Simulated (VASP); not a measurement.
# BiBrO (P4/nmm) in VASP: notebook, part 2 of 2

VASP 6.6.1. Earlier steps stand in the parts before.

**3. Single point, PBEsol (volume scaled by 1.03, then relaxed in part)**

INCAR reads:

```
ALGO = Normal
EDIFF = 1E-7
ENCUT = 520
GGA = PS
ISIF = 2
ISMEAR = 0
LASPH = True
LCHARG = False
LREAL = False
LWAVE = False
NBANDS = 37
NELM = 60
PREC = Accurate
SIGMA = 0.02
```

KPOINTS reads:

```
k-points
0
Gamma
  8 8 4
```

POSCAR reads:

```
BiBrO
1.0
    3.9071110685      0.0000000000      0.0000000000
    0.0000000000      3.9071110685      0.0000000000
    0.0000000000      0.0000000000      8.5246270126
Bi Br O
2 2 2
Direct
    0.0000000000      0.5000000000      0.1471754385
    0.5000000000      0.0000000000      0.8528245615
    0.0000000000      0.5000000000      0.6700987638
    0.5000000000      0.0000000000      0.3299012362
    0.0000000000      0.0000000000      0.0000000000
    0.5000000000      0.5000000000      0.0000000000
```

Potentials or basis: VASP PAW PBE potentials, release 64 (Bi_d, Br, O).

Launch:

```bash
> cat potpaw_PBE.64/Bi_d/POTCAR potpaw_PBE.64/Br/POTCAR potpaw_PBE.64/O/POTCAR > POTCAR
> mpirun -np 1 vasp_std > vasp.out
```

OUTCAR:

```text
EDIFF = 1E-7
   ENCUT = 520
   GGA = PS
   ISIF = 2
   ISMEAR = 0
   LASPH = True
   LREAL = False
   NELM = 60
   PREC = Accurate

 ion  position               nearest neighbor table
   1  0.000  0.500  0.147-   5 2.32   6 2.32   5 2.32   6 2.32   4 3.17   4 3.17   4 3.17   4 3.17
                             2 3.73   2 3.73   2 3.73   2 3.73
   2  0.500  0.000  0.853-   5 2.32   6 2.32   6 2.32   5 2.32   3 3.17   3 3.17   3 3.17   3 3.17
                             1 3.73   1 3.73   1 3.73   1 3.73
   3  0.000  0.500  0.670-   2 3.17   2 3.17   2 3.17   2 3.17
   4  0.500  0.000  0.330-   1 3.17   1 3.17   1 3.17   1 3.17
   5  0.000  0.000  0.000-   1 2.32   2 2.32   1 2.32   2 2.32
   6  0.500  0.500  0.000-   1 2.32   2 2.32   2 2.32   1 2.32

  LATTYP: Found a simple tetragonal cell.
 ALAT       =     3.9071110685
 C/A-ratio  =     2.1818235681

  Lattice vectors:

 A1 = (   3.9071110685,   0.0000000000,   0.0000000000)
 A2 = (   0.0000000000,   3.9071110685,   0.0000000000)
 A3 = (   0.0000000000,   0.0000000000,   8.5246270126)

Analysis of symmetry for initial positions (statically):
=====================================================================
 Subroutine PRICEL returns:
 Original cell was already a primitive cell.

 Routine SETGRP: Setting up the symmetry group for a
 simple tetragonal supercell.

 Subroutine GETGRP returns: Found 16 space group operations
 (whereof  8 operations were pure point group operations)
 out of a pool of 16 trial point group operations.

The static configuration has the point symmetry D_2d.
 The point group associated with its full space group is D_4h.

Analysis of symmetry for dynamics (positions and initial velocities):
=====================================================================
 Subroutine PRICEL returns:
 Original cell was already a primitive cell.

 Routine SETGRP: Setting up the symmetry group for a
 simple tetragonal supercell.

 Subroutine GETGRP returns: Found 16 space group operations
 (whereof  8 operations were pure point group operations)
 out of a pool of 16 trial point group operations.

The dynamic configuration has the point symmetry D_2d.
 The point group associated with its full space group is D_4h.

 Subroutine INISYM returns: Found 16 space group operations
 (whereof  8 operations are pure point group operations),
 and found     1 'primitive' translations

----------------------------------------------------------------------------------------

                                     Primitive cell

  volume of cell :     130.1328

  direct lattice vectors                    reciprocal lattice vectors
     3.907111068  0.000000000  0.000000000     0.255943581  0.000000000  0.000000000
     0.000000000  3.907111068  0.000000000     0.000000000  0.255943581  0.000000000
     0.000000000  0.000000000  8.524627013     0.000000000  0.000000000  0.117307185

  length of vectors
     3.907111068  3.907111068  8.524627013     0.255943581  0.255943581  0.117307185

  position of ions in fractional coordinates (direct lattice)
     0.000000000  0.500000000  0.147175438
     0.500000000  0.000000000  0.852824562
[... 41 lines left out ...]
            Coordinates               Weight
  0.000000  0.000000  0.000000      1.000000
  0.125000  0.000000  0.000000      4.000000
  0.250000  0.000000  0.000000      4.000000
  0.375000  0.000000  0.000000      4.000000
  0.500000  0.000000  0.000000      2.000000
  0.125000  0.125000  0.000000      4.000000
[... 16 lines left out ...]
  0.375000  0.125000  0.250000     16.000000
  0.500000  0.125000  0.250000      8.000000
 [... further k-points ...]
   k-points           NKPTS =     45   k-points in BZ     NKDIM =     45   number of bands    NBANDS=     37
   number of dos      NEDOS =    301   number of ions     NIONS =      6
   total plane-waves  NPLWV =  57600
   dimension x,y,z NGX =    30 NGY =   30 NGZ =   64
   dimension x,y,z NGXF=    60 NGYF=   60 NGZF=  128
   ions per type =               2   2   2
   NGX,Y,Z   is equivalent  to a cutoff of  12.76, 12.76, 12.48 a.u.
   NGXF,Y,Z  is equivalent  to a cutoff of  25.53, 25.53, 24.96 a.u.
 SYSTEM =  unknown system
   PREC   = accura    normal or accurate (medium, high low for compatibility)
   ISTART =      0    job   : 0-new  1-cont  2-samecut
   ICHARG =      2    charge: 1-file 2-atom 10-const
   ISPIN  =      1    spin polarized calculation?
   LNONCOLLINEAR =      F non collinear calculations
   LSORBIT =      F    spin-orbit coupling
   LASPH  =      T    aspherical Exc in radial PAW
   ENCUT  =  520.0 eV  38.22 Ry    6.18 a.u.   7.26  7.26 15.85*2*pi/ulx,y,z
   NELM   =     60;   NELMIN=  2; NELMDL= -5     # of ELM steps
   EDIFF  = 0.1E-06   stopping-criterion for ELM
   LREAL  =      F    real-space projection
   EDIFFG = 0.1E-05   stopping-criterion for IOM
   NSW    =      0    number of steps for IOM
   IBRION =     -1    ionic relax: 0-MD 1-quasi-New 2-CG
   NFREE  =      0    steps in history (QN), initial steepest desc. (CG)
   ISIF   =      2    stress and relaxation
   ISYM   =      2    0-nonsym 1-usesym 2-fastsym
   POTIM  = 0.5000    time-step for ionic-motion
   TEBEG  =    0.0;   TEEND  =   0.0 temperature during run
   PSTRESS=    0.0 pullay stress
   NELECT =      56.0000    total number of electrons
   NUPDOWN=      -1.0000    fix difference up-down
   EMIN   =  10.00;   EMAX   =-10.00  energy-range for DOS
   EFERMI =   0.00;   METHOD = LEGACY
   ISMEAR =     0;   SIGMA  =   0.02  broadening in eV -4-tet -1-fermi 0-gaus
   EFERMI_NEDOS =   21; number of points for ismear=-14 and -15
   IALGO  =     38    algorithm
   IMIX   =      4    mixing-type and parameters
     AMIX     =   0.40;   BMIX     =  1.00
     AMIX_MAG =   1.60;   BMIX_MAG =  1.00
  volume/ion in A,a.u.               =      21.69       146.36
  Fermi-wavevector in a.u.,A,eV,Ry     =   1.235972  2.335648 20.784615  1.527626
  Thomas-Fermi vector in A             =   2.370599
   LORBIT       =      0    0 simple, 1 ext, 2 COOP (PROOUT), +10 PAW based schemes
   GGA     = PS    functional components
   LHFCALC =     F    Hartree Fock is set to
   AEXX    =    0.0000 exact exchange contribution
   IVDW    =     0    specifies the selected vdW correction
   LEPSILON=     F    determine dielectric tensor
   LRPA    =     F    only Hartree local field effects (RPA)
 non-spin polarized calculation
 Gauss-broadening in eV      SIGMA  =   0.02
  energy-cutoff  :      520.00
  volume of cell :      130.13
 maximum number of plane-waves:      3536
 NGX is ok and might be reduce to    30
   NGX = 15   NGY = 15   NGZ = 31

 number of electron      55.9999994 magnetization

 Free energy of the ion-electron system (eV)
  ---------------------------------------------------
  ext. energy  EPLUGINS =         0.00000000
  ---------------------------------------------------
  free energy    TOTEN  =       -29.79413096 eV

  energy without entropy =      -29.79413096  energy(sigma->0) =      -29.79413096

 E-fermi :   3.6766     XC(G=0):  -9.9246

 val. band max:        3.5435079371   @ k =   0.3750   0.0000   0.5000
 cond. band min:       5.7162858962   @ k =   0.0000   0.0000   0.5000
 fundamental gap:      2.1727779591
 Fermi energy:         3.6765965311

 k-point     1 :       0.0000    0.0000    0.0000
  band No.  band energies     occupation
      1     -18.5377      2.00000
      2     -18.3447      2.00000
      3     -18.3447      2.00000
      4     -18.3374      2.00000
      5     -18.3312      2.00000
      6     -18.3042      2.00000
[... 949 lines left out ...]
     36      12.1646      0.00000
     37      12.8779      0.00000

 [... further k-points ...]

------------------------ aborting loop because EDIFF is reached ----------------------------------------

  FORCE on cell =-STRESS in cart. coord.  units (eV):
  Direction    XX          YY          ZZ          XY          YZ          ZX
  --------------------------------------------------------------------------------------
  -------------------------------------------------------------------------------------
  Total       -0.2562480     -0.2562480     -0.1984404      0.0000000     -0.0000000      0.0000000
  in kB       -3.1548894     -3.1548894     -2.4431709      0.0000000     -0.0000000      0.0000000
  external PRESSURE =      -2.9176499 kB  Pullay stress =       0.0000000 kB

 VOLUME and BASIS-vectors are now :
 -----------------------------------------------------------------------------
  energy-cutoff  :      520.00
  volume of cell :      130.13
      direct lattice vectors                 reciprocal lattice vectors
     3.907111068  0.000000000  0.000000000     0.255943581  0.000000000  0.000000000
     0.000000000  3.907111068  0.000000000     0.000000000  0.255943581  0.000000000
     0.000000000  0.000000000  8.524627013     0.000000000  0.000000000  0.117307185

 POSITION                                       TOTAL-FORCE (eV/Angst)
 -----------------------------------------------------------------------------------
      0.00000      1.95356      1.25462        -0.000000     -0.000000      0.046016
      1.95356      0.00000      7.27001        -0.000000     -0.000000     -0.046016
      0.00000      1.95356      5.71234        -0.000000     -0.000000      0.000275
      1.95356      0.00000      2.81228        -0.000000      0.000000     -0.000275
      0.00000      0.00000      0.00000        -0.000000      0.000000      0.000000
      1.95356      1.95356      0.00000         0.000000     -0.000000      0.000000
 -----------------------------------------------------------------------------------
    total drift:                                0.000000      0.000000     -0.000000

  FREE ENERGIE OF THE ION-ELECTRON SYSTEM (eV)
  ---------------------------------------------------
  free  energy   TOTEN  =       -29.7941309559 eV

  energy  without entropy=      -29.7941309559  energy(sigma->0) =      -29.79413096
```

OSZICAR:

```text
N       E                     dE             d eps       ncg     rms          rms(c)
DAV:   1     0.628920130526E+03    0.62892E+03   -0.27387E+04  3335   0.166E+03
DAV:   2     0.584149694623E+02   -0.57051E+03   -0.54898E+03  3476   0.448E+02
DAV:   3    -0.291603988813E+02   -0.87575E+02   -0.85255E+02  4007   0.181E+02
DAV:   4    -0.335066666793E+02   -0.43463E+01   -0.43052E+01  3828   0.418E+01
DAV:   5    -0.336496142572E+02   -0.14295E+00   -0.14290E+00  4516   0.805E+00    0.116E+01
DAV:   6    -0.299583047014E+02    0.36913E+01   -0.13280E+01  4856   0.389E+01    0.507E+00
DAV:   7    -0.298148066343E+02    0.14350E+00   -0.29846E+00  3627   0.923E+00    0.300E+00
DAV:   8    -0.298054566985E+02    0.93499E-02   -0.60609E-01  4008   0.385E+00    0.112E+00
DAV:   9    -0.297936458824E+02    0.11811E-01   -0.48837E-02  4960   0.178E+00    0.411E-01
DAV:  10    -0.297940420357E+02   -0.39615E-03   -0.14108E-02  4073   0.874E-01    0.968E-02
DAV:  11    -0.297941047509E+02   -0.62715E-04   -0.91582E-04  4269   0.189E-01    0.369E-02
DAV:  12    -0.297941340746E+02   -0.29324E-04   -0.16286E-04  4027   0.681E-02    0.184E-02
DAV:  13    -0.297941316831E+02    0.23915E-05   -0.39996E-05  4841   0.444E-02    0.790E-03
DAV:  14    -0.297941310397E+02    0.64339E-06   -0.49540E-06  4075   0.137E-02    0.250E-03
DAV:  15    -0.297941309559E+02    0.83802E-07   -0.77107E-07  3511   0.455E-03
   1 F= -.29794131E+02 E0= -.29794131E+02  d E =-.103536E-22
```

stdout:

```text
POSCAR found type information on POSCAR BiBrO
 POSCAR found :  3 types and       6 ions
 scaLAPACK will be used
 -----------------------------------------------------------------------------
|                                                                             |
|                                                                             |
|     You enforced a specific xc type in the INCAR file but a different       |
|     I HOPE YOU KNOW WHAT YOU ARE DOING!                                     |
|                                                                             |
 -----------------------------------------------------------------------------

 LDA part: xc-table for (Slater+PW92), standard interpolation
 POSCAR, INCAR and KPOINTS ok, starting setup
 FFT: planning ... GRIDC
 FFT: planning ... GRID_SOFT
 FFT: planning ... GRID
 WAVECAR not read
 entering main loop
```

Wall time 2.6 min (1 thread of Oxide Virtual Turin-like, shared host); peak memory 0.3 GiB.

Results:

```
Free energy            : -29.7941 eV
Pressure               : -0.3 GPa
Largest force          : 0.046 eV/Å
Band gap on the k mesh : 2.17 eV, indirect (least direct gap 2.43 eV)
```

Forces on the atoms (eV/Å):
```
Bi   0.000  0.000  0.046
Bi   0.000  0.000 -0.046
Br   0.000  0.000  0.000
Br   0.000  0.000  0.000
O    0.000  0.000  0.000
O    0.000  0.000  0.000
```

Levels at points of the mesh, in eV from the valence-band top:
| k point | band 24 | band 25 | band 26 | band 27 | band 28 | band 29 | band 30 | band 31 | band 32 | band 33 |
| --- | --- | --- | --- | --- | --- | --- | --- | --- | --- | --- |
| (0.00, 0.00, 0.00) | -0.84 | -0.84 | -0.84 | -0.84 | -0.70 | 2.29 | 3.07 | 4.94 | 4.94 | 6.65 |
| (0.50, 0.00, 0.00) | -0.95 | -0.48 | -0.48 | -0.14 | -0.14 | 4.30 | 4.30 | 4.92 | 4.92 | 5.46 |
| (0.50, 0.50, 0.00) | -1.27 | -0.91 | -0.91 | -0.77 | -0.77 | 3.43 | 3.43 | 5.07 | 5.07 | 6.27 |
| (0.00, 0.00, 0.50) | -1.07 | -0.95 | -0.56 | -0.56 | -0.26 | 2.17 | 2.53 | 4.82 | 4.82 | 6.73 |
| (0.50, 0.00, 0.50) | -0.81 | -0.48 | -0.48 | -0.13 | -0.13 | 4.17 | 4.17 | 4.94 | 4.94 | 5.39 |
| (0.50, 0.50, 0.50) | -1.69 | -0.95 | -0.95 | -0.91 | -0.91 | 3.91 | 3.91 | 5.24 | 5.24 | 5.75 |

Caveat: the PAW data sets were made with another functional, which shifts forces and pressure a little; spin-orbit coupling is left out, which moves the levels of the heavy elements; this functional lacks dispersion, which binds the layers, so the pressure and a relaxed spacing across them are unreliable. A k mesh can miss the band edges.
